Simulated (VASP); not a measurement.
# ZnPt3 (Pm-3m) in VASP: notebook

Runs on ZnPt3. Level: PBEsol. Tasks: single point, relaxation of cell and atoms.

All numbers are computed with VASP 6.6.1; they aren't measurements. Logs are shortened: lines on timing, memory, paths and dates and some standing lists are left out, and cuts for length are marked.

## Step 1: The cell of the first run

It takes space group Pm-3m (No. 221, cubic). Conventional cell: a = 3.875 Å, b = 3.875 Å, c = 3.875 Å, α = 90.00°, β = 90.00°, γ = 90.00°. Zn (site symmetry m-3m) has 12 Pt at 2.74 Å within 3.6 Å. Within 3.6 Å of Pt (site symmetry 4/mmm) lie 4 Zn at 2.74 Å and 8 Pt at 2.74 Å.

## Step 2: Single point, PBEsol

Input file INCAR:

```
SYSTEM = ZnPt3
PREC = Accurate
ENCUT = 520
EDIFF = 1E-7
ISMEAR = 0
SIGMA = 0.1
LREAL = .False.
LASPH = .True.
NELM = 100
ALGO = Fast
ISIF = 2
LWAVE = .False.
LCHARG = .False.
GGA = PS
NBANDS = 29
```

Input file KPOINTS:

```
regular mesh
0
Gamma
  12 12 12
  0 0 0
```

Input file POSCAR:

```
ZnPt3
1.0
    3.8746197107      0.0000000000      0.0000000000
    0.0000000000      3.8746197107      0.0000000000
    0.0000000000      0.0000000000      3.8746197107
Zn Pt
1 3
Direct
    0.0000000000      0.0000000000      0.0000000000
    0.0000000000      0.5000000000      0.5000000000
    0.5000000000      0.0000000000      0.5000000000
    0.5000000000      0.5000000000      0.0000000000
```

Potentials or basis: VASP PAW PBE potentials, release 64 (Zn, Pt).

Started as:

```sh
$ cat potpaw_PBE.64/Zn/POTCAR potpaw_PBE.64/Pt/POTCAR > POTCAR
$ mpirun -np 1 vasp_std > vasp.out
```

OUTCAR:

```text
SYSTEM = ZnPt3
   PREC = Accurate
   ENCUT = 520
   EDIFF = 1E-7
   ISMEAR = 0
   LREAL = .False.
   LASPH = .True.
   NELM = 100
   ISIF = 2
   GGA = PS

 ion  position               nearest neighbor table
   1  0.000  0.000  0.000-   2 2.74   3 2.74   4 2.74   2 2.74   3 2.74   2 2.74   4 2.74   2 2.74
                             3 2.74   4 2.74   3 2.74   4 2.74
   2  0.000  0.500  0.500-   1 2.74   3 2.74   4 2.74   1 2.74   4 2.74   1 2.74   3 2.74   1 2.74
                             3 2.74   4 2.74   4 2.74   3 2.74
   3  0.500  0.000  0.500-   1 2.74   2 2.74   4 2.74   1 2.74   4 2.74   2 2.74   4 2.74   4 2.74
                             1 2.74   2 2.74   1 2.74   2 2.74
   4  0.500  0.500  0.000-   1 2.74   2 2.74   3 2.74   2 2.74   3 2.74   1 2.74   3 2.74   3 2.74
                             1 2.74   2 2.74   2 2.74   1 2.74

  LATTYP: Found a simple cubic cell.
 ALAT       =     3.8746197107

  Lattice vectors:

 A1 = (   3.8746197107,   0.0000000000,   0.0000000000)
 A2 = (   0.0000000000,   3.8746197107,   0.0000000000)
 A3 = (   0.0000000000,   0.0000000000,   3.8746197107)

Analysis of symmetry for initial positions (statically):
=====================================================================
 Subroutine PRICEL returns:
 Original cell was already a primitive cell.

 Routine SETGRP: Setting up the symmetry group for a
 simple cubic supercell.

 Subroutine GETGRP returns: Found 48 space group operations
 (whereof 48 operations were pure point group operations)
 out of a pool of 48 trial point group operations.

The static configuration has the point symmetry O_h .

Analysis of symmetry for dynamics (positions and initial velocities):
=====================================================================
 Subroutine PRICEL returns:
 Original cell was already a primitive cell.

 Routine SETGRP: Setting up the symmetry group for a
 simple cubic supercell.

 Subroutine GETGRP returns: Found 48 space group operations
 (whereof 48 operations were pure point group operations)
 out of a pool of 48 trial point group operations.

The dynamic configuration has the point symmetry O_h .

 Subroutine INISYM returns: Found 48 space group operations
 (whereof 48 operations are pure point group operations),
 and found     1 'primitive' translations

----------------------------------------------------------------------------------------

                                     Primitive cell

  volume of cell :      58.1684

  direct lattice vectors                    reciprocal lattice vectors
     3.874619711  0.000000000  0.000000000     0.258089845  0.000000000  0.000000000
     0.000000000  3.874619711  0.000000000     0.000000000  0.258089845  0.000000000
     0.000000000  0.000000000  3.874619711     0.000000000  0.000000000  0.258089845

  length of vectors
     3.874619711  3.874619711  3.874619711     0.258089845  0.258089845  0.258089845

  position of ions in fractional coordinates (direct lattice)
     0.000000000  0.000000000  0.000000000
     0.000000000  0.500000000  0.500000000
     0.500000000  0.000000000  0.500000000
     0.500000000  0.500000000  0.000000000

  ion indices of the primitive-cell ions
   primitive index   ion index
                 1           1
                 2           2
                 3           3
                 4           4

----------------------------------------------------------------------------------------

 KPOINTS: regular mesh

Automatic generation of k-mesh.
 Grid dimensions read from file:
 generate k-points for:   12   12   12

 Generating k-lattice:

  Cartesian coordinates                     Fractional coordinates (reciprocal lattice)
     0.021507487  0.000000000  0.000000000     0.083333333  0.000000000  0.000000000
     0.000000000  0.021507487  0.000000000     0.000000000  0.083333333  0.000000000
     0.000000000  0.000000000  0.021507487     0.000000000  0.000000000  0.083333333

  Length of vectors
     0.021507487  0.021507487  0.021507487

  Shift w.r.t. Gamma in fractional coordinates (k-lattice)
     0.000000000  0.000000000  0.000000000

 Subroutine IBZKPT returns following result:
 ===========================================

 Found     84 irreducible k-points:

 Following reciprocal coordinates:
            Coordinates               Weight
  0.000000  0.000000  0.000000      1.000000
  0.083333  0.000000  0.000000      6.000000
  0.166667  0.000000  0.000000      6.000000
  0.250000  0.000000  0.000000      6.000000
  0.333333  0.000000  0.000000      6.000000
  0.416667  0.000000  0.000000      6.000000
[... 16 lines left out ...]
  0.333333  0.333333  0.000000     12.000000
  0.416667  0.333333  0.000000     24.000000
 [... further k-points ...]
   k-points           NKPTS =     84   k-points in BZ     NKDIM =     84   number of bands    NBANDS=     29
   number of dos      NEDOS =    301   number of ions     NIONS =      4
   total plane-waves  NPLWV =  27000
   dimension x,y,z NGX =    30 NGY =   30 NGZ =   30
   dimension x,y,z NGXF=    60 NGYF=   60 NGZF=   60
   ions per type =               1   3
   NGX,Y,Z   is equivalent  to a cutoff of  12.87, 12.87, 12.87 a.u.
   NGXF,Y,Z  is equivalent  to a cutoff of  25.74, 25.74, 25.74 a.u.
 SYSTEM =  ZnPt3
   PREC   = accura    normal or accurate (medium, high low for compatibility)
   ISTART =      0    job   : 0-new  1-cont  2-samecut
   ICHARG =      2    charge: 1-file 2-atom 10-const
   ISPIN  =      1    spin polarized calculation?
   LNONCOLLINEAR =      F non collinear calculations
   LSORBIT =      F    spin-orbit coupling
   LASPH  =      T    aspherical Exc in radial PAW
   ENCUT  =  520.0 eV  38.22 Ry    6.18 a.u.   7.20  7.20  7.20*2*pi/ulx,y,z
   NELM   =    100;   NELMIN=  2; NELMDL= -5     # of ELM steps
   EDIFF  = 0.1E-06   stopping-criterion for ELM
   LREAL  =      F    real-space projection
   EDIFFG = 0.1E-05   stopping-criterion for IOM
   NSW    =      0    number of steps for IOM
   IBRION =     -1    ionic relax: 0-MD 1-quasi-New 2-CG
   NFREE  =      0    steps in history (QN), initial steepest desc. (CG)
   ISIF   =      2    stress and relaxation
   ISYM   =      2    0-nonsym 1-usesym 2-fastsym
   POTIM  = 0.5000    time-step for ionic-motion
   TEBEG  =    0.0;   TEEND  =   0.0 temperature during run
   PSTRESS=    0.0 pullay stress
   NELECT =      42.0000    total number of electrons
   NUPDOWN=      -1.0000    fix difference up-down
   EMIN   =  10.00;   EMAX   =-10.00  energy-range for DOS
   EFERMI =   0.00;   METHOD = LEGACY
   ISMEAR =     0;   SIGMA  =   0.10  broadening in eV -4-tet -1-fermi 0-gaus
   EFERMI_NEDOS =   21; number of points for ismear=-14 and -15
   IALGO  =     68    algorithm
   IMIX   =      4    mixing-type and parameters
     AMIX     =   0.40;   BMIX     =  1.00
     AMIX_MAG =   1.60;   BMIX_MAG =  1.00
  volume/ion in A,a.u.               =      14.54        98.13
  Fermi-wavevector in a.u.,A,eV,Ry     =   1.468686  2.775413 29.348276  2.157037
  Thomas-Fermi vector in A             =   2.584154
   LORBIT       =      0    0 simple, 1 ext, 2 COOP (PROOUT), +10 PAW based schemes
   GGA     = PS    functional components
   LHFCALC =     F    Hartree Fock is set to
   AEXX    =    0.0000 exact exchange contribution
   IVDW    =     0    specifies the selected vdW correction
   LEPSILON=     F    determine dielectric tensor
   LRPA    =     F    only Hartree local field effects (RPA)
 non-spin polarized calculation
 RMM-DIIS sequential band-by-band and
 Gauss-broadening in eV      SIGMA  =   0.10
  energy-cutoff  :      520.00
  volume of cell :       58.17
 maximum number of plane-waves:      1596
 NGX is ok and might be reduce to    30
   NGX = 15   NGY = 15   NGZ = 15

 number of electron      41.9999957 magnetization

 Free energy of the ion-electron system (eV)
  ---------------------------------------------------
  ext. energy  EPLUGINS =         0.00000000
  ---------------------------------------------------
  free energy    TOTEN  =       -23.76306187 eV

  energy without entropy =      -23.74550165  energy(sigma->0) =      -23.75428176

 E-fermi :   9.2748     XC(G=0): -13.3849

 val. band max:        9.2728976975   @ k =   0.5000   0.5000   0.1667
 cond. band min:       9.2775982012   @ k =   0.0833   0.0833   0.0833
 fundamental gap:      0.0047005036
 Fermi energy:         9.2748364697

 k-point     1 :       0.0000    0.0000    0.0000
  band No.  band energies     occupation
      1      -1.0669      2.00000
      2       1.7888      2.00000
      3       1.7888      2.00000
      4       2.0065      2.00000
      5       2.0415      2.00000
      6       2.0415      2.00000
[... 21 lines left out ...]
     28      19.2616      0.00000
     29      19.2616      0.00000

 k-point     2 :       0.0833    0.0000    0.0000
  band No.  band energies     occupation
      1      -0.9766      2.00000
      2       1.8135      2.00000
      3       1.8235      2.00000
      4       2.0590      2.00000
      5       2.0671      2.00000
      6       2.0689      2.00000
[... 21 lines left out ...]
     28      19.3386      0.00000
     29      19.3386      0.00000

 k-point     3 :       0.1667    0.0000    0.0000
  band No.  band energies     occupation
      1      -0.7094      2.00000
      2       1.8789      2.00000
      3       1.9181      2.00000
      4       2.1084      2.00000
      5       2.1469      2.00000
      6       2.1469      2.00000
[... 21 lines left out ...]
     28      19.3956      0.00000
     29      19.3956      0.00000

 k-point     4 :       0.2500    0.0000    0.0000
  band No.  band energies     occupation
      1      -0.2777      2.00000
      2       1.9619      2.00000
      3       2.0462      2.00000
      4       2.1797      2.00000
      5       2.2621      2.00000
      6       2.2621      2.00000
[... 21 lines left out ...]
     28      19.0784      0.00000
     29      19.6477      0.00000

 k-point     5 :       0.3333    0.0000    0.0000
  band No.  band energies     occupation
      1       0.2931      2.00000
      2       2.0185      2.00000
      3       2.1718      2.00000
      4       2.2563      2.00000
      5       2.3898      2.00000
      6       2.3898      2.00000
[... 21 lines left out ...]
     28      18.3579      0.00000
     29      19.3939      0.00000
[... 510 lines left out ...]
     28      18.9560      0.00000
     29      20.7560      0.00000

 k-point    22 :       0.5000    0.2500    0.0000
  band No.  band energies     occupation
      1       2.0280      2.00000
      2       2.0777      2.00000
      3       2.4232      2.00000
      4       2.4242      2.00000
      5       2.5267      2.00000
      6       2.5961      2.00000
[... 21 lines left out ...]
     28      18.9589      0.00000
     29      21.0835      0.00000

 k-point    23 :       0.3333    0.3333    0.0000
  band No.  band energies     occupation
      1       1.4037      2.00000
      2       2.2930      2.00000
      3       2.4257      2.00000
      4       2.4629      2.00000
      5       2.4764      2.00000
      6       2.5235      2.00000
[... 21 lines left out ...]
     28      19.7854      0.00000
     29      20.5264      0.00000

 k-point    24 :       0.4167    0.3333    0.0000
  band No.  band energies     occupation
      1       1.8950      2.00000
      2       2.3441      2.00000
      3       2.4600      2.00000
      4       2.5096      2.00000
      5       2.5125      2.00000
      6       2.6054      2.00000
[... 21 lines left out ...]
     28      19.6149      0.00000
     29      20.2075      0.00000

 [... further k-points ...]

------------------------ aborting loop because EDIFF is reached ----------------------------------------

  FORCE on cell =-STRESS in cart. coord.  units (eV):
  Direction    XX          YY          ZZ          XY          YZ          ZX
  --------------------------------------------------------------------------------------
  -------------------------------------------------------------------------------------
  Total        0.0053445      0.0053445      0.0053445     -0.0000000     -0.0000000      0.0000000
  in kB        0.1472081      0.1472081      0.1472081     -0.0000000     -0.0000000      0.0000000
  external PRESSURE =       0.1472081 kB  Pullay stress =       0.0000000 kB

 VOLUME and BASIS-vectors are now :
 -----------------------------------------------------------------------------
  energy-cutoff  :      520.00
  volume of cell :       58.17
      direct lattice vectors                 reciprocal lattice vectors
     3.874619711  0.000000000  0.000000000     0.258089845  0.000000000  0.000000000
     0.000000000  3.874619711  0.000000000     0.000000000  0.258089845  0.000000000
     0.000000000  0.000000000  3.874619711     0.000000000  0.000000000  0.258089845

 POSITION                                       TOTAL-FORCE (eV/Angst)
 -----------------------------------------------------------------------------------
      0.00000      0.00000      0.00000         0.000000      0.000000      0.000000
      0.00000      1.93731      1.93731         0.000000      0.000000      0.000000
      1.93731      0.00000      1.93731         0.000000      0.000000      0.000000
      1.93731      1.93731      0.00000         0.000000      0.000000      0.000000
 -----------------------------------------------------------------------------------
    total drift:                                0.000000      0.000000     -0.000000

  FREE ENERGIE OF THE ION-ELECTRON SYSTEM (eV)
  ---------------------------------------------------
  free  energy   TOTEN  =       -23.7630618732 eV

  energy  without entropy=      -23.7455016528  energy(sigma->0) =      -23.75428176
```

Run time: 64 s. Hardware: 1 thread of Intel Xeon 6975P-C (Granite Rapids), shared host; peak memory 0.25 GiB.

What came out:

```yaml
Free_energy: -23.7631 eV
Pressure: 0.0 GPa
Band_gap_on_the_k_mesh: zero (band 21 reaches 10.05 eV, above the bottom of band 22 at 8.85 eV)
```

Caveat: the PAW data sets were made with another functional, which shifts forces and pressure a little; spin-orbit coupling is left out, which moves the levels of the heavy elements.

[end of part 1 of 3]
